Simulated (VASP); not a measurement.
# Gap, carriers and strain in CdCl2, part 2 of 11

Wanted: where the band edges of CdCl2 lie, how heavy the carriers are and how strain moves the gap. The start is a computed cell from the Materials Project.

VASP 6.6.1, plane waves and PAW; the level of theory is named at each step.

So far, least gap on mesh and path (eV): step 3 (bands on a dense mesh) 3.40.

## Step 4: Effective masses

Level of this step: LDA; plane waves and PAW (Cd, Cl) (VASP).

Masses follow from the curvature at each edge; two step lengths test the parabola and the numerical noise.

INCAR

```
SYSTEM = CdCl2
PREC = Accurate
ENCUT = 400
EDIFF = 1E-08
NELM = 100
ISMEAR = 0
SIGMA = 0.02
LREAL = .FALSE.
ALGO = Normal
GGA = CA
NBANDS = 19
LORBIT = 11
LWAVE = .FALSE.
LCHARG = .FALSE.
KPAR = 4
```

POSCAR

```
CdCl2
1.0
    3.8576180000      0.0000000000      0.0000000000
    1.9161800000      3.3483750000      0.0000000000
    0.6446740000      0.4710960000      6.1654530000
Cd Cl
1 2
Direct
    0.5000000000      0.5000000000      0.0000000000
    0.8119801272      0.8019492621      0.2241240807
    0.1880198728      0.1980507379      0.7758759193
```

KPOINTS

```
Automatic mesh
0
Gamma
8 8 6
0 0 0
```

KPOINTS_OPT

```
points round the band edges
26
Reciprocal
  0.2500000000   0.4166666700   0.1666666700 1
  0.0000000000   0.0000000000   0.0000000000 1
  0.2450883282   0.4142269138   0.1658458456 1
  0.2549116718   0.4191064262   0.1674874944 1
  0.2500000000   0.4124033865   0.1660668519 1
  0.2500000000   0.4209299535   0.1672664881 1
  0.2500000000   0.4166666700   0.1588165714 1
  0.2500000000   0.4166666700   0.1745167686 1
  0.2315812308   0.4075175844   0.1635885784 1
  0.2684187692   0.4258157556   0.1697447616 1
  0.2500000000   0.4006793570   0.1644173523 1
  0.2500000000   0.4326539830   0.1689159877 1
  0.2500000000   0.4166666700   0.1372288004 1
  0.2500000000   0.4166666700   0.1961045396 1
 -0.0049116718  -0.0024397562  -0.0008208244 1
  0.0049116718   0.0024397562   0.0008208244 1
  0.0000000000  -0.0042632835  -0.0005998181 1
  0.0000000000   0.0042632835   0.0005998181 1
  0.0000000000   0.0000000000  -0.0078500986 1
  0.0000000000   0.0000000000   0.0078500986 1
 -0.0184187692  -0.0091490856  -0.0030780916 1
  0.0184187692   0.0091490856   0.0030780916 1
  0.0000000000  -0.0159873130  -0.0022493177 1
  0.0000000000   0.0159873130   0.0022493177 1
  0.0000000000   0.0000000000  -0.0294378696 1
  0.0000000000   0.0000000000   0.0294378696 1
```

PAW data sets: Cd and Cl (LDA family, release 64).

Run with:

```sh
> mpirun -np 4 vasp_std
```

The program printed:

```text
[... set-up lines as in an earlier step ...]
 entering main loop
       N       E                     dE             d eps       ncg     rms          rms(c)
DAV:   1     0.156389155263E+03    0.15639E+03   -0.10981E+04  7480   0.997E+02
DAV:   2    -0.333927108324E+00   -0.15672E+03   -0.15218E+03  9053   0.267E+02
DAV:   3    -0.969149620756E+01   -0.93576E+01   -0.93285E+01  8694   0.670E+01
DAV:   4    -0.978969649260E+01   -0.98200E-01   -0.98168E-01  9644   0.719E+00
DAV:   5    -0.979109475647E+01   -0.13983E-02   -0.13982E-02  9305   0.809E-01    0.862E+00
DAV:   6    -0.925093310836E+01    0.54016E+00   -0.89892E-01  9305   0.135E+01    0.697E+00
DAV:   7    -0.920109243063E+01    0.49841E-01   -0.29976E-01  8986   0.427E+00    0.306E+00
DAV:   8    -0.919481949573E+01    0.62729E-02   -0.67496E-02  8531   0.302E+00    0.550E-01
DAV:   9    -0.919376994014E+01    0.10496E-02   -0.71533E-03  8985   0.122E+00    0.208E-01
DAV:  10    -0.919374869499E+01    0.21245E-04   -0.60476E-04  9537   0.169E-01    0.356E-02
DAV:  11    -0.919373370181E+01    0.14993E-04   -0.11318E-04  8313   0.135E-01    0.238E-02
DAV:  12    -0.919373824494E+01   -0.45431E-05   -0.16359E-05  8087   0.311E-02    0.527E-03
DAV:  13    -0.919373824401E+01    0.92859E-09   -0.14324E-06  9457   0.156E-02    0.216E-03
DAV:  14    -0.919373839326E+01   -0.14925E-06   -0.18725E-07  7982   0.293E-03    0.124E-03
DAV:  15    -0.919373838501E+01    0.82473E-08   -0.13028E-08  7467   0.136E-03
   1 F= -.91937384E+01 E0= -.91937384E+01  d E =-.230416E-29
 Start KPOINTS_OPT (optional k-point list driver)
k-point batch [1-26\26]
       N       E                     dE             ncg
DAV:   1     0.797030415402E+04   -0.79885E+04     1004
DAV:   2     0.384102217004E+04   -0.41293E+04     1243
DAV:   3     0.359898398544E+04   -0.24204E+03     1164
DAV:   4     0.359660045589E+04   -0.23835E+01     1195
DAV:   5     0.359656318552E+04   -0.37270E-01     1243
DAV:   6     0.359656244212E+04   -0.74340E-03     1209
DAV:   7     0.359656242242E+04   -0.19702E-04     1253
DAV:   8     0.359656242184E+04   -0.57946E-06     1211
DAV:   9     0.359656242182E+04   -0.16982E-07     1094
DAV:  10     0.359656242182E+04   -0.17690E-08      689
```

Elapsed: 24 s, on 4 MPI ranks of Intel Xeon 6975P-C (Granite Rapids), shared host; peak memory 1.5 GiB.

OUTCAR, selected parts (step 4):

```text
The static configuration has the point symmetry S_2 .

 Found    196 irreducible k-points:

   NELECT =      26.0000    total number of electrons

 E-fermi :  -0.8627

 k-point     1 :       0.0000    0.0000    0.0000
  band No.  band energies     occupation
    ...
      9      -1.7173      2.00000
     10      -1.6747      2.00000
     11      -1.2704      2.00000
     12      -1.1451      2.00000
     13      -1.0785      2.00000
     14       2.3891      0.00000
     15       4.9350      0.00000
     16       7.9029      0.00000
     17       7.9983      0.00000
     18       8.8264      0.00000
    ...

 k-point     2 :       0.1250    0.0000    0.0000
  band No.  band energies     occupation
    ...
      9      -2.1444      2.00000
     10      -1.8471      2.00000
     11      -1.4663      2.00000
     12      -1.2307      2.00000
     13      -1.0919      2.00000
     14       2.9168      0.00000
     15       5.4618      0.00000
     16       7.0977      0.00000
     17       8.2168      0.00000
     18       9.2251      0.00000
    ...

  Total       -1.0991003     -1.1332242     -0.5462436      0.0257563     -0.0008083      0.0005154
  in kB      -22.1120810    -22.7985960    -10.9895180      0.5181750     -0.0162607      0.0103699
  external PRESSURE =     -18.6333984 kB  Pullay stress =       0.0000000 kB

 POSITION                                       TOTAL-FORCE (eV/Angst)
 -----------------------------------------------------------------------------------
      2.88690      1.67419      0.00000        -0.000000      0.000000      0.000000
      4.81348      2.79081      1.38183        -0.002143      0.002319     -0.001769
      1.60500      1.02866      4.78363         0.002143     -0.002319      0.001769
 -----------------------------------------------------------------------------------
    total drift:                                0.000000      0.000000      0.000000

  FREE ENERGIE OF THE ION-ELECTRON SYSTEM (eV)
  ---------------------------------------------------
  free  energy   TOTEN  =        -9.1937383850 eV

  energy  without entropy=       -9.1937383850  energy(sigma->0) =       -9.19373839

[... 9 parts as in an earlier step ...]

[... 5 further parts left out ...]
```

This step gave:

```yaml
scf_cycles: 15
bands: 19
irreducible_k_points: 196
fermi_energy: -0.8627 eV
pressure: -1.863 GPa
```

Central differences; holes have negative curvature. Effective masses along the Cartesian axes:

```
edge  band from the gap  direction  step (Å⁻¹)  mass (electron masses)
 VBM                 -1          x       0.008                  -4.609
 VBM                 -1          y       0.008                  -2.048
 VBM                 -1          z       0.008                  -1.476
 VBM                 -1          x        0.03                  -4.498
 VBM                 -1          y        0.03                   -2.04
 VBM                 -1          z        0.03                  -1.478
 CBM                  1          x       0.008                  0.3455
 CBM                  1          y       0.008                  0.3391
 CBM                  1          z       0.008                  0.4671
 CBM                  1          x        0.03                  0.3472
 CBM                  1          y        0.03                  0.3407
 CBM                  1          z        0.03                  0.4696
```

The run ends at a pressure of -1.86 GPa, with forces up to 0.0036 eV/Å.

## Step 5: Bands with spin-orbit coupling

This step: LDA, spin-orbit coupling; plane waves and PAW (Cd, Cl) (VASP 6.6.1).

Spin-orbit coupling can split and shift the band edges, more so for heavy elements, so the bands are solved again with spinors.

INCAR

```
SYSTEM = CdCl2
PREC = Accurate
ENCUT = 400
EDIFF = 1E-06
NELM = 100
ISMEAR = 0
SIGMA = 0.02
LREAL = .FALSE.
ALGO = Normal
GGA = CA
LNONCOLLINEAR = .TRUE.
MAGMOM = 0 0 0 0 0 0 0 0 0
NBANDS = 38
GGA_COMPAT = .FALSE.
LASPH = .TRUE.
LSORBIT = .TRUE.
LORBIT = 11
LWAVE = .FALSE.
LCHARG = .FALSE.
KPAR = 4
ISIF = 2
```

POSCAR is that of step 4.

KPOINTS is that of step 4.

KPOINTS_OPT

```
Line mode
16
Line-mode
Reciprocal
  0.00000000   0.00000000   0.50000000 X
  0.00000000   0.00000000   0.00000000 GAMMA

  0.00000000   0.00000000   0.00000000 GAMMA
  0.50000000   0.00000000   0.00000000 Y

  0.50000000   0.00000000   0.50000000 L
  0.00000000   0.00000000   0.00000000 GAMMA

  0.00000000   0.00000000   0.00000000 GAMMA
  0.00000000   0.50000000   0.00000000 Z

  0.00000000   0.50000000   0.50000000 N
  0.00000000   0.00000000   0.00000000 GAMMA

  0.00000000   0.00000000   0.00000000 GAMMA
  0.50000000   0.50000000   0.00000000 M

  0.50000000   0.50000000   0.50000000 R
  0.00000000   0.00000000   0.00000000 GAMMA
```

Run with:

```sh
> mpirun -np 4 vasp_ncl
```

The program printed:

```text
[... set-up lines as in an earlier step ...]
 entering main loop
       N       E                     dE             d eps       ncg     rms          rms(c)
DAV:   1     0.168057899495E+03    0.16806E+03   -0.10648E+04 14904   0.100E+03
DAV:   2     0.227289834325E+01   -0.16579E+03   -0.15957E+03 17710   0.277E+02
DAV:   3    -0.967141685631E+01   -0.11944E+02   -0.11880E+02 17674   0.755E+01
DAV:   4    -0.981822056864E+01   -0.14680E+00   -0.14665E+00 18288   0.874E+00
DAV:   5    -0.982091858256E+01   -0.26980E-02   -0.26978E-02 17962   0.118E+00    0.876E+00
DAV:   6    -0.927792522169E+01    0.54299E+00   -0.70039E-01 19636   0.137E+01    0.712E+00
DAV:   7    -0.923233722341E+01    0.45588E-01   -0.33655E-01 17268   0.464E+00    0.305E+00
DAV:   8    -0.922596315380E+01    0.63741E-02   -0.85385E-02 16774   0.352E+00    0.774E-01
DAV:   9    -0.922446097352E+01    0.15022E-02   -0.35721E-03 17672   0.916E-01    0.261E-01
DAV:  10    -0.922427024876E+01    0.19072E-03   -0.23837E-03 17998   0.633E-01    0.106E-01
DAV:  11    -0.922422982122E+01    0.40428E-04   -0.46360E-04 17044   0.265E-01    0.510E-02
DAV:  12    -0.922423604389E+01   -0.62227E-05   -0.25202E-05 17576   0.408E-02    0.101E-02
DAV:  13    -0.922423701714E+01   -0.97326E-06   -0.57239E-06 17192   0.265E-02
   1 F= -.92242370E+01 E0= -.92242370E+01  d E =-.792779E-11  mag=     0.0000     0.0000    -0.0000
 Start KPOINTS_OPT (optional k-point list driver)
k-point batch [1-112\112]
       N       E                     dE             ncg
DAV:   1     0.349060713047E+04   -0.28537E+05     8560
DAV:   2    -0.154158221462E+05   -0.18906E+05    10344
DAV:   3    -0.167351555891E+05   -0.13193E+04     9854
DAV:   4    -0.167514770527E+05   -0.16321E+02    10360
DAV:   5    -0.167517839673E+05   -0.30691E+00    10178
DAV:   6    -0.167517919926E+05   -0.80253E-02    10364
DAV:   7    -0.167517922372E+05   -0.24465E-03    10252
DAV:   8    -0.167517922447E+05   -0.74526E-05     8566
DAV:   9    -0.167517922453E+05   -0.64015E-06     6010
```

The job ended after 2.3 min (4 MPI ranks; peak memory 3.9 GiB).

Parts of OUTCAR (step 5):

```text
   k-points           NKPTS =    196   k-points in BZ     NKDIM =    196   number of bands    NBANDS=     38

   NELECT =      26.0000    total number of electrons

 E-fermi :  -0.9336

 k-point     1 :       0.0000    0.0000    0.0000
  band No.  band energies     occupation
    ...
     22      -1.2612      1.00000
     23      -1.1486      1.00000
     24      -1.1486      1.00000
     25      -1.0710      1.00000
     26      -1.0710      1.00000
     27       2.3895      0.00000
     28       2.3895      0.00000
     29       4.9247      0.00000
     30       4.9247      0.00000
     31       7.7957      0.00000
    ...

  Total       -1.1134255     -1.1475292     -0.5590743      0.0257360     -0.0008646      0.0004305
  in kB      -22.4002808    -23.0863890    -11.2476498      0.5177656     -0.0173943      0.0086603
  external PRESSURE =     -18.9114399 kB  Pullay stress =       0.0000000 kB

 POSITION                                       TOTAL-FORCE (eV/Angst)
 -----------------------------------------------------------------------------------
      2.88690      1.67419      0.00000         0.000000      0.000000      0.000000
      4.81348      2.79081      1.38183        -0.002168      0.002297     -0.003611
      1.60500      1.02866      4.78363         0.002168     -0.002297      0.003611
 -----------------------------------------------------------------------------------
    total drift:                                0.000000      0.000000      0.000000

  FREE ENERGIE OF THE ION-ELECTRON SYSTEM (eV)
  ---------------------------------------------------
  free  energy   TOTEN  =        -9.2242370171 eV

  energy  without entropy=       -9.2242370171  energy(sigma->0) =       -9.22423702

 Spin-Orbit-Coupling matrix elements
 Ion:    1  E_soc:     -0.0538993
 Ion:    2  E_soc:     -0.0036059
 Ion:    3  E_soc:     -0.0036059

 magnetization (x)
# of ion       s       p       d       tot
------------------------------------------
    1       -0.000  -0.000   0.000  -0.000
    2       -0.000  -0.000   0.000  -0.000
    3       -0.000  -0.000   0.000  -0.000
--------------------------------------------------
tot         -0.000  -0.000   0.000  -0.000

 magnetization (y)
# of ion       s       p       d       tot
------------------------------------------
    1       -0.000  -0.000  -0.000  -0.000
    2       -0.000  -0.000   0.000  -0.000
    3       -0.000  -0.000   0.000  -0.000
--------------------------------------------------
tot         -0.000  -0.000  -0.000  -0.000

 magnetization (z)
# of ion       s       p       d       tot
------------------------------------------
    1        0.000   0.000   0.000   0.000
    2        0.000  -0.000   0.000   0.000
    3        0.000  -0.000   0.000   0.000
--------------------------------------------------
tot          0.000  -0.000   0.000   0.000

[... 7 parts as in an earlier step ...]

[... 9 further parts left out ...]
```

LASPH is switched on together with spin-orbit coupling, so the change from the scalar run holds both.

Numbers from this step:

* SCF cycles: 13
* bands: 38
* free energy (TOTEN): -9.224 eV
* Fermi energy: -0.9336 eV
* pressure: -1.891 GPa
* least gap on mesh and path: 3.403 eV
* least direct gap on mesh and path: 3.460 eV
* valence top at k: 0.25, 0.5, 0.3333

The spin moment in the PAW sphere vanishes on all atoms.

On-site spin-orbit energy by atom:

```
atom  on-site spin-orbit energy (eV)
 Cd1                         -0.0539
 Cl2                         -0.0036
 Cl3                         -0.0036
```

Electronic bands along the path, in eV, zero at the valence-band top; v1 is the highest filled band, c1 the lowest empty one:

```
          point     v4     v3     v2     v1    c1    c2    c3    c4
              X  -0.09  -0.09  -0.03  -0.03  4.28  4.28  5.79  5.79
0.53 of the way  -0.10  -0.10  -0.06  -0.06  3.78  3.78  5.90  5.90
              Γ  -0.14  -0.14  -0.06  -0.06  3.40  3.40  5.94  5.94
0.53 of the way  -0.22  -0.22  -0.06  -0.06  4.86  4.86  6.88  6.88
              Y  -0.31  -0.31  -0.06  -0.06  4.84  4.84  6.99  6.99
      jump to L  -0.19  -0.19  -0.07  -0.07  4.59  4.59  6.65  6.65
0.53 of the way  -0.20  -0.20  -0.07  -0.07  4.81  4.81  6.63  6.63
              Γ  -0.14  -0.14  -0.06  -0.06  3.40  3.40  5.94  5.94
0.53 of the way  -0.23  -0.23  -0.06  -0.06  4.86  4.86  6.91  6.91
              Z  -0.36  -0.36  -0.06  -0.06  4.85  4.85  7.04  7.04
      jump to N  -0.16  -0.16  -0.04  -0.04  4.58  4.58  6.62  6.62
0.47 of the way  -0.16  -0.16  -0.07  -0.07  4.91  4.91  6.56  6.56
              Γ  -0.14  -0.14  -0.06  -0.06  3.40  3.40  5.94  5.94
0.47 of the way  -0.14  -0.14  -0.06  -0.06  4.66  4.66  6.74  6.74
              M  -0.07  -0.07  -0.01  -0.01  4.65  4.65  6.66  6.66
      jump to R  -0.40  -0.40  -0.17  -0.17  4.73  4.73  7.03  7.03
0.53 of the way  -0.34  -0.34  -0.15  -0.15  4.64  4.64  7.06  7.06
              Γ  -0.14  -0.14  -0.06  -0.06  3.40  3.40  5.94  5.94
```

Of the projections kept (Cd, Cl), the largest for each band there; the rest of the weight can lie on other orbitals:

```
point       v4       v3       v2       v1       c1       c2       c3       c4
    X  Cl 0.85  Cl 0.85  Cl 0.85  Cl 0.85  Cl 0.53  Cl 0.53  Cd 0.57  Cd 0.57
    Γ  Cl 0.85  Cl 0.85  Cl 0.85  Cl 0.85  Cd 0.52  Cd 0.52  Cd 0.70  Cd 0.70
    Y  Cl 0.88  Cl 0.88  Cl 0.87  Cl 0.87  Cd 0.63  Cd 0.63  Cd 0.58  Cd 0.58
    L  Cl 0.88  Cl 0.88  Cl 0.88  Cl 0.88  Cd 0.64  Cd 0.64  Cd 0.53  Cd 0.53
    Γ  Cl 0.85  Cl 0.85  Cl 0.85  Cl 0.85  Cd 0.52  Cd 0.52  Cd 0.70  Cd 0.70
    Z  Cl 0.88  Cl 0.88  Cl 0.87  Cl 0.87  Cd 0.63  Cd 0.63  Cd 0.58  Cd 0.58
```

(Part 2 of 11 ends here.)

[Lines on the potential files, build, host, timing and source positions are cut from VASP's logs without a mark.]

[Logs are printed without paths, hosts, clocks, repeated set-up lines and the standing remarks that a program may print on its own settings, such as how far it seeks lower states.]

[Hosts, paths, dates, database ids (printed as entryN), source tags and the programs' standing remarks are cut or masked in the printed files.]

[In band tables of VASP the shares of atoms and orbitals are scaled to a sum of 1 inside the atoms' spheres.]
